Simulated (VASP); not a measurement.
Here is a VASP 6.6.1 calculation.

INCAR

```
SYSTEM = MnPt3
PREC     = Accurate       ! precision mode
ENCUT    = 520            ! plane-wave cutoff, eV
EDIFF    = 1E-7           ! SCF threshold, eV
ISMEAR   = 0              ! smearing method
SIGMA    = 0.1            ! smearing width, eV
LREAL    = .False.        ! projectors in reciprocal space
LASPH    = .True.         ! aspherical terms in the spheres
NELM     = 150            ! most SCF steps
ALGO     = Normal         ! electronic algorithm
ISIF     = 2              ! what is computed and relaxed
LWAVE    = .False.        ! write WAVECAR
LCHARG   = .False.        ! write CHGCAR
ISPIN    = 2              ! spin polarisation
MAGMOM   = 4.07 0.17 0.17 0.17 ! initial moments
LORBIT   = 11             ! projections on sites
LMAXMIX  = 4              ! l up to which the mixer works
GGA      = PS             ! functional
NBANDS   = 34             ! bands
```

The input KPOINTS:

```
regular mesh
0
Gamma
  12 12 12
  0 0 0
```

The input POSCAR:

```
MnPt3
1.0
    3.7532078946      0.0000000000      0.0000000000
    0.0000000000      3.7532078946      0.0000000000
    0.0000000000      0.0000000000      3.7532078946
Mn Pt
1 3
Direct
    0.0000000000      0.0000000000      0.0000000000
    0.0000000000      0.5000000000      0.5000000000
    0.5000000000      0.0000000000      0.5000000000
    0.5000000000      0.5000000000      0.0000000000
```

Potentials or basis: VASP PAW PBE potentials, release 64 (Mn_pv, Pt).

Launch:

```bash
$ cat potpaw_PBE.64/Mn_pv/POTCAR potpaw_PBE.64/Pt/POTCAR > POTCAR
$ mpirun -np 1 vasp_std > vasp.out
```

(1) What does it give for the site moments?

(2) Predict the net moment.

## Answers

(1) Mn +3.52; Pt +0.14 μB.

(2) 4.08 μB per cell.

The PBEsol single point behind this (4 atoms in its input) took 4.7 min (wall time) on one MPI rank of Intel Xeon Platinum 8375C (Ice Lake). The host was shared with other jobs, which can slow a run.
